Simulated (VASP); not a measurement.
# The (1 1 0) face of LiPd in VASP, part 2 of 2

Wanted: how the (1 1 0) face of LiPd relaxes, and what it costs to take an electron out. The start is a cell from a database of measured crystal structures.

VASP 6.6.1; PBEsol; plane waves and PAW (Li, Pd).

So far. Step 2 (Surface relaxation): The run ended after 18 ionic steps, 0.110 eV below its first step, once the forces on the free atoms met EDIFFG = -0.03. Step 3 (Vacuum level and density of states): The vacuum level lies 3.87 eV above the Fermi level at the upper face; the two faces differ by 0.39 eV, the step that the slab's dipole of -0.027 e·Å makes.

**5. The slab in a field, field -0.2**

A field across the slab, with the atoms held, gives the electronic response: the dipole changes linearly with the field, and the energy has a linear term from the slab's own dipole and a quadratic one from its polarisability.

INCAR reads:

```
SYSTEM = LiPd
PREC = Normal
ENCUT = 300
EDIFF = 1E-06
NELM = 120
ISMEAR = 1
SIGMA = 0.1
LREAL = .FALSE.
ALGO = Fast
GGA = PS
NBANDS = 45
LORBIT = 11
LWAVE = .FALSE.
LCHARG = .FALSE.
KPAR = 2
IDIPOL = 3
LDIPOL = .TRUE.
DIPOL = 0.5 0.5 0.498
EFIELD = -0.2
LVHAR = .TRUE.
```

POSCAR reads:

```
LiPd
1.0
    2.9860000000      0.0000000000      0.0000000000
    0.0000000000      4.2228416972      0.0000000000
    0.0000000000      0.0000000000     25.5571042431
Li Pd
6 6
Direct
    0.0000000000      0.5000000000      0.2934604800
    0.0000000000      0.0000000000      0.3760762900
    0.0000000000      0.5000000000      0.4586921000
    0.0000000000      0.0000000000      0.5406729093
    0.0000000000      0.5000000000      0.6171824744
    0.0000000000      0.0000000000      0.7105816600
    0.5000000000      0.0000000000      0.2934604800
    0.5000000000      0.5000000000      0.3760762900
    0.5000000000      0.0000000000      0.4586921000
    0.5000000000      0.5000000000      0.5380371309
    0.5000000000      0.0000000000      0.6234282598
    0.5000000000      0.5000000000      0.6944742326
```

KPOINTS reads:

```
Automatic mesh
0
Gamma
7 5 1
0 0 0
```

The projector-augmented-wave data sets are Li and Pd (PBE family, release 64).

The run is started by

```
$ mpirun -np 2 vasp_std
```

Wall time 29 s (2 MPI ranks of Intel Xeon 6975P-C (Granite Rapids), shared host); peak memory 0.38 GiB.

Numbers from this step:

```yaml
electronic_cycles: 30
free_energy_toten: -49.84 eV
energy_at_zero_smearing: -49.84 eV
fermi_energy: 0.8309 eV
dipole_moment: 0, 0, -0.2191 e·Å
```

Zero at the Fermi level. The planar average of the electrostatic potential by height:

| height (Å) | planar average of the electrostatic potential (eV) |
| --- | --- |
| 0.0 | 3.70 |
| 0.5 | 3.20 |
| 1.0 | 3.30 |
| 1.5 | 3.40 |
| 2.0 | 3.50 |
| 2.5 | 3.60 |
| 3.0 | 3.70 |
| 3.5 | 3.80 |
| 4.0 | 3.89 |
| 4.5 | 3.97 |
| 5.0 | 4.02 |
| 5.5 | 3.93 |
| 6.0 | 3.42 |
| 6.5 | 1.44 |
| 7.0 | -6.74 |
| 7.5 | -12.2 |
| 8.0 | -6.33 |
| 8.5 | 0.962 |
| 9.0 | -4.12 |
| 9.5 | -11.6 |
| 10.0 | -8.30 |
| 10.5 | 0.0813 |
| 11.0 | -2.07 |
| 11.5 | -10.6 |
| 12.0 | -9.98 |
| 12.5 | -1.43 |
| 13.0 | -1.67 |
| 13.5 | -10.1 |
| 14.0 | -10.5 |
| 14.5 | -1.94 |
| 15.0 | 0.263 |
| 15.5 | -8.15 |
| 16.0 | -11.4 |
| 16.5 | -4.61 |
| 17.0 | -1.63 |
| 17.5 | -8.84 |
| 18.0 | -10.9 |
| 18.5 | -3.65 |
| 19.0 | 1.79 |
| 19.5 | 3.25 |
| 20.0 | 3.78 |
| 20.5 | 4.00 |
| 21.0 | 4.14 |
| 21.5 | 4.25 |
| 22.0 | 4.36 |
| 22.5 | 4.46 |
| 23.0 | 4.56 |
| 23.5 | 4.66 |
| 24.0 | 4.76 |
| 24.5 | 4.86 |
| 25.0 | 4.94 |

Force by atom:

| atom | x (eV/Å) | y (eV/Å) | z (eV/Å) | size |
| --- | --- | --- | --- | --- |
| Li1 | 0.000 | 0.000 | -0.180 | 0.180 |
| Li2 | 0.000 | 0.000 | -0.056 | 0.056 |
| Li3 | 0.000 | 0.000 | -0.152 | 0.152 |
| Li4 | 0.000 | 0.000 | 0.010 | 0.010 |
| Li5 | 0.000 | 0.000 | -0.017 | 0.017 |
| Li6 | 0.000 | 0.000 | 0.023 | 0.023 |
| Pd7 | 0.000 | 0.000 | 0.563 | 0.563 |
| Pd8 | 0.000 | 0.000 | -0.056 | 0.056 |
| Pd9 | 0.000 | 0.000 | -0.087 | 0.087 |
| Pd10 | 0.000 | 0.000 | 0.028 | 0.028 |
| Pd11 | 0.000 | 0.000 | -0.028 | 0.028 |
| Pd12 | 0.000 | 0.000 | -0.049 | 0.049 |

Energy at zero smearing: -49.84105 eV.

**6. The slab in a field, field -0.1**

Changes to INCAR since step 5:

```diff
@@ -18,3 +18,3 @@
 DIPOL = 0.5 0.5 0.498
-EFIELD = -0.2
+EFIELD = -0.1
 LVHAR = .TRUE.
```

POSCAR is that of step 5.

KPOINTS is that of step 5.

The run is started by

```
$ mpirun -np 2 vasp_std
```

Wall time 40 s (2 MPI ranks); peak memory 0.38 GiB; 78 s of CPU time.

Numbers from this step:

| Item | Value |
| --- | --- |
| electronic cycles | 29 |
| free energy (TOTEN) | -49.82 eV |
| energy at zero smearing | -49.82 eV |
| Fermi energy | 0.8294 eV |
| dipole moment | 0, 0, -0.1231 e·Å |

Zero at the Fermi level. Table of planar average of the electrostatic potential by height:

| height (Å) | planar average of the electrostatic potential (eV) |
| --- | --- |
| 0.0 | 3.92 |
| 0.5 | 3.73 |
| 1.0 | 3.78 |
| 1.5 | 3.83 |
| 2.0 | 3.88 |
| 2.5 | 3.93 |
| 3.0 | 3.98 |
| 3.5 | 4.03 |
| 4.0 | 4.07 |
| 4.5 | 4.11 |
| 5.0 | 4.11 |
| 5.5 | 3.98 |
| 6.0 | 3.44 |
| 6.5 | 1.44 |
| 7.0 | -6.74 |
| 7.5 | -12.2 |
| 8.0 | -6.33 |
| 8.5 | 0.965 |
| 9.0 | -4.12 |
| 9.5 | -11.6 |
| 10.0 | -8.30 |
| 10.5 | 0.0816 |
| 11.0 | -2.07 |
| 11.5 | -10.6 |
| 12.0 | -9.98 |
| 12.5 | -1.43 |
| 13.0 | -1.67 |
| 13.5 | -10.1 |
| 14.0 | -10.5 |
| 14.5 | -1.94 |
| 15.0 | 0.263 |
| 15.5 | -8.15 |
| 16.0 | -11.4 |
| 16.5 | -4.61 |
| 17.0 | -1.63 |
| 17.5 | -8.84 |
| 18.0 | -10.9 |
| 18.5 | -3.64 |
| 19.0 | 1.79 |
| 19.5 | 3.23 |
| 20.0 | 3.72 |
| 20.5 | 3.90 |
| 21.0 | 4.00 |
| 21.5 | 4.06 |
| 22.0 | 4.11 |
| 22.5 | 4.16 |
| 23.0 | 4.21 |
| 23.5 | 4.26 |
| 24.0 | 4.31 |
| 24.5 | 4.36 |
| 25.0 | 4.41 |

Force by atom:

| atom | x (eV/Å) | y (eV/Å) | z (eV/Å) | size |
| --- | --- | --- | --- | --- |
| Li1 | 0.000 | 0.000 | -0.184 | 0.184 |
| Li2 | 0.000 | 0.000 | -0.056 | 0.056 |
| Li3 | 0.000 | 0.000 | -0.153 | 0.153 |
| Li4 | 0.000 | 0.000 | 0.010 | 0.010 |
| Li5 | 0.000 | 0.000 | -0.018 | 0.018 |
| Li6 | 0.000 | 0.000 | 0.014 | 0.014 |
| Pd7 | 0.000 | 0.000 | 0.569 | 0.569 |
| Pd8 | 0.000 | 0.000 | -0.056 | 0.056 |
| Pd9 | 0.000 | 0.000 | -0.088 | 0.088 |
| Pd10 | 0.000 | 0.000 | 0.028 | 0.028 |
| Pd11 | 0.000 | 0.000 | -0.026 | 0.026 |
| Pd12 | 0.000 | 0.000 | -0.040 | 0.040 |

Energy at zero smearing: -49.82395 eV.

**7. The slab in a field, field 0.1**

Changes to INCAR since step 6:

```diff
@@ -18,3 +18,3 @@
 DIPOL = 0.5 0.5 0.498
-EFIELD = -0.1
+EFIELD = 0.1
 LVHAR = .TRUE.
```

POSCAR is that of step 6.

KPOINTS is that of step 6.

The run is started by

```
$ mpirun -np 2 vasp_std
```

The job ended after 31 s (2 MPI ranks; peak memory 0.39 GiB).

Energy at zero smearing: -49.81853 eV.

**8. Comparing the runs**

Times are for 2 MPI ranks of Intel Xeon 6975P-C (Granite Rapids), shared host. The series side by side:

| no. | field | electronic cycles | pressure (GPa) | time | memory (GiB) |
| --- | --- | --- | --- | --- | --- |
| 1 | -0.2 | 30 | -1.432 | 29 s | 0.38 |
| 2 | -0.1 | 29 | -1.433 | 40 s | 0.38 |
| 3 | 0.1 | 28 | -1.437 | 31 s | 0.39 |

The planar average of the electrostatic potential (-0.2) oscillates, so the rows of the table below give means over windows of 2.13 Å about each position, cut where the curve ends. Its maxima inside the range that stand out by 2 % of the span (Å: eV): 5.0: 4.02, 8.5: 1.09, 10.6: 1.08, 12.8: 0.550, 14.8: 1.01, 16.8: -0.81, 25.0: 4.95. Its minima: 0.4: 3.17, 7.5: -12.2, 9.6: -12.0, 11.7: -12.0, 13.7: -11.9, 15.9: -11.8, 17.9: -11.4.

The runs together. Planar average of the electrostatic potential against height; means over each step:

| height (Å) | -0.2 (eV) | -0.1 (eV) | 0.1 (eV) |
| --- | --- | --- | --- |
| 1.06 | 3.35 | 3.80 | 4.72 |
| 3.19 | 3.74 | 4.00 | 4.53 |
| 5.32 | 3.73 | 3.80 | 3.93 |
| 7.46 | -5.67 | -5.67 | -5.67 |
| 9.58 | -5.55 | -5.55 | -5.55 |
| 11.71 | -5.60 | -5.60 | -5.60 |
| 13.84 | -5.61 | -5.61 | -5.60 |
| 15.97 | -5.81 | -5.81 | -5.82 |
| 18.11 | -5.41 | -5.41 | -5.41 |
| 20.23 | 3.75 | 3.67 | 3.51 |
| 22.36 | 4.43 | 4.15 | 3.60 |
| 24.50 | 4.76 | 4.32 | 3.47 |

**9. Derived quantities**

This step: slab, PBEsol; plane waves and PAW (VASP 6.6.1).

No new run; the numbers come from the runs before.

Numbers from this step:

- polarisability per area of the slab or monolayer: 1.096 Å

VASP counts both for electrons: a positive EFIELD is a field along -c, and a positive dipole, in electrons times A, points along -c. Field, by row:

| EFIELD (eV/Å) | dipole along z (e Å) | energy change (eV) |
| --- | --- | --- |
| -0.2 | -0.2191 | -0.02461 |
| -0.1 | -0.1231 | -0.007509 |
| 0 | -0.02711 | 0 |
| 0.1 | 0.06893 | -0.002089 |

The polarisability is the slope of the dipole against the field, as a volume for each unit of area.

**10. Outcome**

```yaml
work_function_of_the_clean_slab: 3.87 eV
polarisability_per_area_of_the_slab_or_monolayer: 1.10 Å
```

What this shows: The work function is 3.87 eV at the upper face and 4.26 eV at the lower, which was held as cut. The atom that ends on top (Li) moved outwards by 0.10 Å. The cell in the plane was kept as given and was not relaxed here.

[Lines on the potential files, build, host, timing and source positions are cut from VASP's logs without a mark.]

[Logs are printed without paths, hosts, clocks, repeated set-up lines and the standing remarks that a program may print on its own settings, such as how far it seeks lower states.]

[Hosts, paths, dates, database ids (printed as entryN), source tags and the programs' standing remarks are cut or masked in the printed files.]

[Runs that stopped without an error message from VASP are left out.]

[In band tables of VASP the shares of atoms and orbitals are scaled to a sum of 1 inside the atoms' spheres.]
